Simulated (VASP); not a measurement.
**Band gap of CaS (Oldhamite): mesh and cell**

How far does the LDA gap of CaS (Oldhamite) depend on mesh and cell? The starting structure is a measured crystal structure from the Crystallography Open Database. Cell and atoms stay as given unless a step says otherwise.

Main program and level: VASP 6.6.1; Kohn-Sham DFT with plane waves and PAW; LDA.

### Step 1. The structure

The structure is cubic, space group Fm-3m (No. 225). Conventional cell: a = 5.690 Å, b = 5.690 Å, c = 5.690 Å, α = 90.00°, β = 90.00°, γ = 90.00°. Nearest to Ca lie 6 S at 2.85 Å. Nearest to S lie 6 Ca at 2.85 Å. Farther neighbours and most contacts between anions are not listed.

### Step 2. Reference bands

INCAR

```
SYSTEM = CaS
PREC = Accurate
ENCUT = 350
EDIFF = 1E-06
NELM = 100
ISMEAR = 0
SIGMA = 0.03
LREAL = .FALSE.
ALGO = Normal
GGA = CA
NBANDS = 20
LORBIT = 11
LWAVE = .FALSE.
LCHARG = .FALSE.
KPAR = 4
LASPH = .TRUE.
```

POSCAR

```
CaS
1.0
    0.0000000000      2.8451500000      2.8451500000
    2.8451500000      0.0000000000      2.8451500000
    2.8451500000      2.8451500000      0.0000000000
Ca S
1 1
Direct
    0.0000000000      0.0000000000      0.0000000000
    0.5000000000      0.5000000000      0.5000000000
```

KPOINTS

```
Automatic mesh
0
Gamma
6 6 6
0 0 0
```

KPOINTS_OPT

```
Line mode
10
Line-mode
Reciprocal
  0.00000000   0.00000000   0.00000000 GAMMA
  0.50000000   0.00000000   0.50000000 X

  0.50000000   0.00000000   0.50000000 X
  0.50000000   0.25000000   0.75000000 W

  0.50000000   0.25000000   0.75000000 W
  0.37500000   0.37500000   0.75000000 K

  0.37500000   0.37500000   0.75000000 K
  0.00000000   0.00000000   0.00000000 GAMMA

  0.00000000   0.00000000   0.00000000 GAMMA
  0.50000000   0.50000000   0.50000000 L

  0.50000000   0.50000000   0.50000000 L
  0.62500000   0.25000000   0.62500000 U

  0.62500000   0.25000000   0.62500000 U
  0.50000000   0.25000000   0.75000000 W

  0.50000000   0.25000000   0.75000000 W
  0.50000000   0.50000000   0.50000000 L

  0.50000000   0.50000000   0.50000000 L
  0.37500000   0.37500000   0.75000000 K

  0.62500000   0.25000000   0.62500000 U
  0.50000000   0.00000000   0.50000000 X
```

PAW data sets: Ca_sv and S (LDA family, release 64).

Command:

```console
mpirun -np 4 vasp_std
```

The program printed:

```text
[banner, memory and clock lines left out]
running    4 mpi-ranks, on    1 nodes
 distrk:  each k-point on    1 cores,    4 groups
 distr:  one band on    1 cores,    1 groups

 POSCAR found type information on POSCAR CaS
 POSCAR found :  2 types and       2 ions
 LDA part: xc-table for (Slater(with rela. corr.)+CA(PZ))
 , standard interpolation
 POSCAR, INCAR and KPOINTS ok, starting setup
 FFT: planning ... GRIDC
 FFT: planning ... GRID_SOFT
 FFT: planning ... GRID
 WAVECAR not read
 entering main loop
       N       E                     dE             d eps       ncg     rms          rms(c)
DAV:   1     0.948579135189E+02    0.94858E+02   -0.55968E+03   640   0.553E+02
DAV:   2    -0.777829103635E+01   -0.10264E+03   -0.96648E+02   764   0.178E+02
DAV:   3    -0.115674550312E+02   -0.37892E+01   -0.37489E+01   788   0.333E+01
DAV:   4    -0.117016898906E+02   -0.13423E+00   -0.13402E+00   940   0.546E+00
DAV:   5    -0.117022828165E+02   -0.59293E-03   -0.59292E-03   764   0.392E-01    0.513E+00
DAV:   6    -0.114326026409E+02    0.26968E+00   -0.21301E-01   748   0.238E+00    0.328E+00
DAV:   7    -0.114052799488E+02    0.27323E-01   -0.61607E-02   828   0.138E+00    0.168E+00
DAV:   8    -0.114020002887E+02    0.32797E-02   -0.10864E-02   828   0.717E-01    0.420E-01
DAV:   9    -0.114016742871E+02    0.32600E-03   -0.55065E-04   712   0.224E-01    0.820E-02
DAV:  10    -0.114017122221E+02   -0.37935E-04   -0.79463E-05   948   0.576E-02    0.232E-02
DAV:  11    -0.114017155598E+02   -0.33377E-05   -0.70146E-06   784   0.178E-02    0.778E-03
DAV:  12    -0.114017153507E+02    0.20911E-06   -0.44125E-07   436   0.442E-03
   1 F= -.11401715E+02 E0= -.11401715E+02  d E =-.507134E-19
 Start KPOINTS_OPT (optional k-point list driver)
k-point batch [1-16\100]
       N       E                     dE             ncg
DAV:   1    -0.131132922156E+04   -0.65770E+04      640
DAV:   2    -0.289801681318E+04   -0.15867E+04      748
DAV:   3    -0.295194206523E+04   -0.53925E+02      820
DAV:   4    -0.295370045035E+04   -0.17584E+01      904
DAV:   5    -0.295370635466E+04   -0.59043E-02      784
DAV:   6    -0.295370645369E+04   -0.99033E-04      892
DAV:   7    -0.295370645403E+04   -0.33202E-06      680
[...]
k-point batch [97-100\100]
       N       E                     dE             ncg
DAV:   1     0.556817201174E+04   -0.22179E+04      160
DAV:   2     0.518814540454E+04   -0.38003E+03      204
DAV:   3     0.517506274666E+04   -0.13083E+02      216
DAV:   4     0.517468146544E+04   -0.38128E+00      196
DAV:   5     0.517467699570E+04   -0.44697E-02      208
DAV:   6     0.517467677168E+04   -0.22402E-03      204
DAV:   7     0.517467675804E+04   -0.13642E-04      180
DAV:   8     0.517467675714E+04   -0.89637E-06      120
```

Run time: 5.2 s. Hardware: 4 MPI ranks of Intel Xeon 6975P-C (Granite Rapids), shared host; peak memory 0.54 GiB.

The logs omit lines about the potential files and the build; timing stands in the text.

OUTCAR, selected parts (step 2):

```text
ion  position               nearest neighbor table
   1  0.000  0.000  0.000-   2 2.85   2 2.85   2 2.85   2 2.85   2 2.85   2 2.85
   2  0.500  0.500  0.500-   1 2.85   1 2.85   1 2.85   1 2.85   1 2.85   1 2.85

  LATTYP: Found a face centered cubic cell.
 ALAT       =     5.6903000000

 Subroutine GETGRP returns: Found 48 space group operations
 (whereof 48 operations were pure point group operations)

The static configuration has the point symmetry O_h .

 Found     16 irreducible k-points:

   k-points           NKPTS =     16   k-points in BZ     NKDIM =     16   number of bands    NBANDS=     20

   dimension x,y,z NGX =    28 NGY =   28 NGZ =   28
   dimension x,y,z NGXF=    56 NGYF=   56 NGZF=   56

   ENCUT  =  350.0 eV  25.72 Ry    5.07 a.u.   6.14  6.14  6.14*2*pi/ulx,y,z

   NELECT =      16.0000    total number of electrons

 k-points in reciprocal lattice and weights: Automatic mesh
   0.00000000  0.00000000  0.00000000       0.005
   0.16666667  0.00000000  0.00000000       0.037
   0.33333333  0.00000000  0.00000000       0.037
   0.50000000  0.00000000  0.00000000       0.019
   0.16666667  0.16666667  0.00000000       0.028
   0.33333333  0.16666667  0.00000000       0.111
   0.50000000  0.16666667  0.00000000       0.111
  -0.33333333  0.16666667  0.00000000       0.111
  -0.16666667  0.16666667  0.00000000       0.056
[...]
-0.33333333  0.33333333  0.16666667       0.111
  -0.33333333  0.50000000  0.16666667       0.056

 average (electrostatic) potential at core
       1 -45.1178       2 -87.4332

 E-fermi :   2.7586

 k-point     1 :       0.0000    0.0000    0.0000
  band No.  band energies     occupation
    ...
      4     -17.4313      2.00000
      5      -8.7223      2.00000
      6       2.5784      2.00000
      7       2.5784      2.00000
      8       2.5784      2.00000
      9       6.4774      0.00000
     10       6.5407      0.00000
     11       6.5407      0.00000
     12       6.5407      0.00000
     13       7.1837      0.00000
    ...

 k-point     2 :       0.1667    0.0000    0.0000
  band No.  band energies     occupation
    ...
      4     -17.4348      2.00000
      5      -8.5292      2.00000
      6       1.4889      2.00000
      7       2.1927      2.00000
      8       2.1927      2.00000
      9       6.5440      0.00000
     10       6.9363      0.00000
     11       6.9363      0.00000
     12       7.7496      0.00000
     13       7.9018      0.00000
    ...

 k-point     3 :       0.3333    0.0000    0.0000
  band No.  band energies     occupation
    ...
      4     -17.4420      2.00000
      5      -8.1096      2.00000
      6       0.0075      2.00000
      7       1.6125      2.00000
      8       1.6125      2.00000
      9       6.9141      0.00000
     10       7.8767      0.00000
     11       7.8767      0.00000
     12       9.0695      0.00000
     13       9.4354      0.00000
    ...

  Total       -1.0861185     -1.0861185     -1.0861185     -0.0000000     -0.0000000      0.0000000
  in kB      -37.7782885    -37.7782885    -37.7782885     -0.0000000     -0.0000000      0.0000000
  external PRESSURE =     -37.7782885 kB  Pullay stress =       0.0000000 kB

  energy-cutoff  :      350.00
  volume of cell :       46.06
      direct lattice vectors                 reciprocal lattice vectors
     0.000000000  2.845150000  2.845150000    -0.175737659  0.175737659  0.175737659
     2.845150000  0.000000000  2.845150000     0.175737659 -0.175737659  0.175737659
     2.845150000  2.845150000  0.000000000     0.175737659  0.175737659 -0.175737659

 POSITION                                       TOTAL-FORCE (eV/Angst)
 -----------------------------------------------------------------------------------
      0.00000      0.00000      0.00000        -0.000000     -0.000000     -0.000000
      2.84515      2.84515      2.84515         0.000000      0.000000      0.000000
 -----------------------------------------------------------------------------------
    total drift:                                0.000000      0.000000      0.000000

  FREE ENERGIE OF THE ION-ELECTRON SYSTEM (eV)
  ---------------------------------------------------
  free  energy   TOTEN  =       -11.4017153507 eV

  energy  without entropy=      -11.4017153507  energy(sigma->0) =      -11.40171535

 total charge
# of ion       s       p       d       tot
------------------------------------------
    1        2.033   5.849   0.255   8.137
    2        1.314   2.451   0.000   3.764
--------------------------------------------------
tot          3.347   8.299   0.255  11.901

[... 3 further parts left out ...]
```

At this level the cell is under a tension of 3.8 GPa, so at these settings it is away from equilibrium.

The reference gap is 2.135 eV.

### Step 3. Bands with cell and atoms relaxed by LDA

Against step 2 the input has another starting structure. The cell comes from a relaxation at this level, not shown (43.23 Å³).

INCAR is that of step 2.

POSCAR

```
CaS
1.0
    0.0000000000      2.7855856027      2.7855856027
    2.7855856027      0.0000000000      2.7855856027
    2.7855856027      2.7855856027      0.0000000000
Ca S
1 1
Direct
    0.0000000000      0.0000000000      0.0000000000
    0.5000000000      0.5000000000      0.5000000000
```

KPOINTS is that of step 2.

KPOINTS_OPT is that of step 2.

Command:

```console
mpirun -np 4 vasp_std
```

The program printed:

```text
[... set-up lines as in an earlier step ...]
 entering main loop
       N       E                     dE             d eps       ncg     rms          rms(c)
DAV:   1     0.915686490867E+02    0.91569E+02   -0.57349E+03   640   0.564E+02
DAV:   2    -0.824768257852E+01   -0.99816E+02   -0.94398E+02   740   0.178E+02
DAV:   3    -0.116269986337E+02   -0.33793E+01   -0.33515E+01   768   0.325E+01
DAV:   4    -0.117282814753E+02   -0.10128E+00   -0.10115E+00   928   0.507E+00
[...]
DAV:  10    -0.114353624517E+02   -0.25922E-04   -0.77127E-05   924   0.533E-02    0.282E-02
DAV:  11    -0.114353653445E+02   -0.28928E-05   -0.60213E-06   724   0.174E-02    0.868E-03
DAV:  12    -0.114353651703E+02    0.17420E-06   -0.34353E-07   440   0.338E-03
   1 F= -.11435365E+02 E0= -.11435365E+02  d E =-.703270E-11
 Start KPOINTS_OPT (optional k-point list driver)
k-point batch [1-16\100]
       N       E                     dE             ncg
DAV:   1    -0.114105691760E+04   -0.68469E+04      640
DAV:   2    -0.276418287974E+04   -0.16231E+04      784
DAV:   3    -0.281789965851E+04   -0.53717E+02      808
DAV:   4    -0.281956762400E+04   -0.16680E+01      892
DAV:   5    -0.281957661212E+04   -0.89881E-02      796
DAV:   6    -0.281957690380E+04   -0.29168E-03      900
DAV:   7    -0.281957690454E+04   -0.73558E-06      688
[...]
k-point batch [97-100\100]
       N       E                     dE             ncg
DAV:   1     0.564774362232E+04   -0.24971E+04      168
DAV:   2     0.526917348362E+04   -0.37857E+03      192
DAV:   3     0.525767586850E+04   -0.11498E+02      216
DAV:   4     0.525745765885E+04   -0.21821E+00      196
DAV:   5     0.525745547047E+04   -0.21884E-02      208
DAV:   6     0.525745537330E+04   -0.97172E-04      200
DAV:   7     0.525745537307E+04   -0.23069E-06      188
```

Run time: 3.2 s. Hardware: 4 MPI ranks; peak memory 0.48 GiB; 10 s of CPU time.

From OUTCAR (step 3):

```text
  Total       -0.0043031     -0.0043031     -0.0043031      0.0000000      0.0000000     -0.0000000
  in kB       -0.1594806     -0.1594806     -0.1594806      0.0000000      0.0000000     -0.0000000
  external PRESSURE =      -0.1594806 kB  Pullay stress =       0.0000000 kB

 POSITION                                       TOTAL-FORCE (eV/Angst)
 -----------------------------------------------------------------------------------
      0.00000      0.00000      0.00000        -0.000000      0.000000      0.000000
      2.78559      2.78559      2.78559         0.000000     -0.000000     -0.000000
 -----------------------------------------------------------------------------------
    total drift:                                0.000000     -0.000000     -0.000000

  FREE ENERGIE OF THE ION-ELECTRON SYSTEM (eV)
  ---------------------------------------------------
  free  energy   TOTEN  =       -11.4353651703 eV

  energy  without entropy=      -11.4353651703  energy(sigma->0) =      -11.43536517

[... 1 part as in an earlier step ...]

[... 2 further parts left out ...]
[key lines of the parts left out:]
E-fermi :   3.1796
```

With cell and atoms relaxed by LDA the gap is 1.972 eV, -0.163 eV from the reference.

### Step 4. Bands with a 10×10×10 mesh

Against step 2 the input has a 10×10×10 mesh.

INCAR is that of step 3.

POSCAR

```
CaS
1.0
    0.0000000000      2.8451500000      2.8451500000
    2.8451500000      0.0000000000      2.8451500000
    2.8451500000      2.8451500000      0.0000000000
Ca S
1 1
Direct
    0.0000000000      0.0000000000      0.0000000000
    0.5000000000      0.5000000000      0.5000000000
```

KPOINTS

```
Automatic mesh
0
Gamma
10 10 10
0 0 0
```

KPOINTS_OPT is that of step 3.

Command:

```console
mpirun -np 4 vasp_std
```

The program printed:

```text
[... set-up lines as in an earlier step ...]
 entering main loop
       N       E                     dE             d eps       ncg     rms          rms(c)
DAV:   1     0.935653879639E+02    0.93565E+02   -0.57459E+03  1880   0.560E+02
DAV:   2    -0.792088749668E+01   -0.10149E+03   -0.95875E+02  2268   0.179E+02
DAV:   3    -0.115827948318E+02   -0.36619E+01   -0.36263E+01  2332   0.333E+01
DAV:   4    -0.117020953799E+02   -0.11930E+00   -0.11917E+00  2680   0.534E+00
[...]
DAV:  10    -0.114023787762E+02   -0.37519E-04   -0.75428E-05  2744   0.570E-02    0.230E-02
DAV:  11    -0.114023821488E+02   -0.33726E-05   -0.70904E-06  2324   0.176E-02    0.836E-03
DAV:  12    -0.114023819307E+02    0.21802E-06   -0.46208E-07  1320   0.458E-03
   1 F= -.11402382E+02 E0= -.11402382E+02  d E =-.444800E-11
 Start KPOINTS_OPT (optional k-point list driver)
k-point batch [1-47\100]
       N       E                     dE             ncg
DAV:   1    -0.390366050028E+04   -0.19688E+05     1896
DAV:   2    -0.854744618013E+04   -0.46438E+04     2220
DAV:   3    -0.870825326278E+04   -0.16081E+03     2372
DAV:   4    -0.871359761735E+04   -0.53444E+01     2644
DAV:   5    -0.871363916724E+04   -0.41550E-01     2348
DAV:   6    -0.871363985022E+04   -0.68298E-03     2660
DAV:   7    -0.871363987191E+04   -0.21695E-04     1956
DAV:   8    -0.871363987311E+04   -0.12001E-05     1420
DAV:   9    -0.871363987320E+04   -0.86813E-07     1204
[...]
k-point batch [95-100\100]
       N       E                     dE             ncg
DAV:   1     0.180487825294E+05   -0.33896E+04      240
DAV:   2     0.174764285784E+05   -0.57235E+03      268
DAV:   3     0.174566350724E+05   -0.19794E+02      328
DAV:   4     0.174559401132E+05   -0.69496E+00      308
DAV:   5     0.174559380699E+05   -0.20433E-02      320
DAV:   6     0.174559380398E+05   -0.30067E-04      312
DAV:   7     0.174559380398E+05   -0.79428E-07      264
```

Wall time 8 s (4 MPI ranks); peak memory 0.61 GiB.

From OUTCAR (step 4):

```text
  Total       -1.0889525     -1.0889525     -1.0889525      0.0000000      0.0000000     -0.0000000
  in kB      -37.8768660    -37.8768660    -37.8768660      0.0000000      0.0000000     -0.0000000
  external PRESSURE =     -37.8768660 kB  Pullay stress =       0.0000000 kB

  FREE ENERGIE OF THE ION-ELECTRON SYSTEM (eV)
  ---------------------------------------------------
  free  energy   TOTEN  =       -11.4023819307 eV

  energy  without entropy=      -11.4023819307  energy(sigma->0) =      -11.40238193

[... 2 parts as in an earlier step ...]

[... 2 further parts left out ...]
[key lines of the parts left out:]
E-fermi :   2.6984
```

With a 10×10×10 mesh the gap is 2.136 eV, +0.001 eV from the reference.

### Step 5. Comparison

```csv
run,gap (eV),change (eV),core minutes
reference,2.135,-,0.347
cell and atoms relaxed by LDA,1.972,-0.163,0.213
a 10×10×10 mesh,2.136,0.001,0.533
```

Core minutes are wall time times ranks of the run shown, on a shared host.

### Step 6. Results

- reference gap: 2.135 eV
- gap with cell and atoms relaxed by LDA: 1.972 eV
- gap with a 10×10×10 mesh: 2.136 eV

What this shows: Among the runs that read a gap along the path, the one with cell and atoms relaxed by LDA moves it most, by -0.163 eV. On finer settings it changes by +0.001 eV with a 10×10×10 mesh. The functional's own error isn't tested here. Further runs on this material are not shown.

[Lines on the potential files, build, host, timing and source positions are cut from VASP's logs without a mark.]

[Logs are printed without paths, hosts, clocks, repeated set-up lines and the standing remarks that a program may print on its own settings, such as how far it seeks lower states.]

[Hosts, paths, dates, database ids (printed as entryN), source tags and the programs' standing remarks are cut or masked in the printed files.]
